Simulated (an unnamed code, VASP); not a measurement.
# Two plane-wave programs on Ba2NF

```
Ba N F
1.0
    -2.87041    2.87041    5.82221
     2.87041   -2.87041    5.82221
     2.87041    2.87041   -5.82221
Ba N F
4 2 2
Cartesian
  0.0000 0.0000 8.9555
  0.0000 0.0000 2.6890
  0.0000 2.8704 5.6001
  0.0000 2.8704 0.2222
  0.0000 0.0000 0.0000
  0.0000 2.8704 2.9111
  0.0000 0.0000 5.8222
  2.8704 0.0000 2.9111
```

The cell comes from a database or a generator and needn't be the stable form of this composition.

Alike in both runs: task single point; functional PBEsol; k mesh 4 × 4 × 4; occupations gaussian, width 0.1 eV; no spin polarisation.

```csv
,VASP,unnamed code
version,VASP 6.6.1,unnamed code
potentials or method,"VASP PAW PBE potentials, release 64 (Ba_sv, N, F)","scalar-relativistic, plane waves, PAW"
plane-wave cutoff (eV),520,420
valence electrons in the cell,64,64
```

The unnamed code gave:

* gap on the k mesh at the Fermi level (eV): 0.40
* least direct gap on the mesh (eV): 0.46
* pressure (GPa): -3.4
* largest component of the traceless stress (GPa): 0.02
* rms of the force components (eV/Å): 0.079

Problem. Estimate VASP's values.

Solution. gap on the k mesh at the Fermi level (eV): 0.33; least direct gap on the mesh (eV): 0.39; pressure (GPa): -2.3; largest component of the traceless stress (GPa): 0.16; rms of the force components (eV/Å): 0.037.

Atom by atom the forces differ by 0.042 eV/Å (rms over components).

Caveats: the PAW data sets were made with another functional, which shifts forces and pressure a little (VASP); spin-orbit coupling is left out, which moves the levels of the heavy elements. A k mesh can miss the band edges.

How long it took:

|  | VASP | unnamed code |
| --- | --- | --- |
| wall time | not given | 3.7 s |
| run on | 1 core | 4 threads |
| processor | AMD EPYC 9R45 (Zen 5) | Intel Xeon Platinum 8259CL (Skylake/Cascade Lake) |
| launch command | `mpirun -np 1 vasp_std > vasp.out` | `dft run input.yaml --threads 4 --pin off --max-ram 5120MiB --backend cpu --events-out ev --progress --plain --runs-dir out` |

Each time is that of a single run on a shared host, so it is rough. A time includes anything else that the run computed. The unnamed code was a development build.
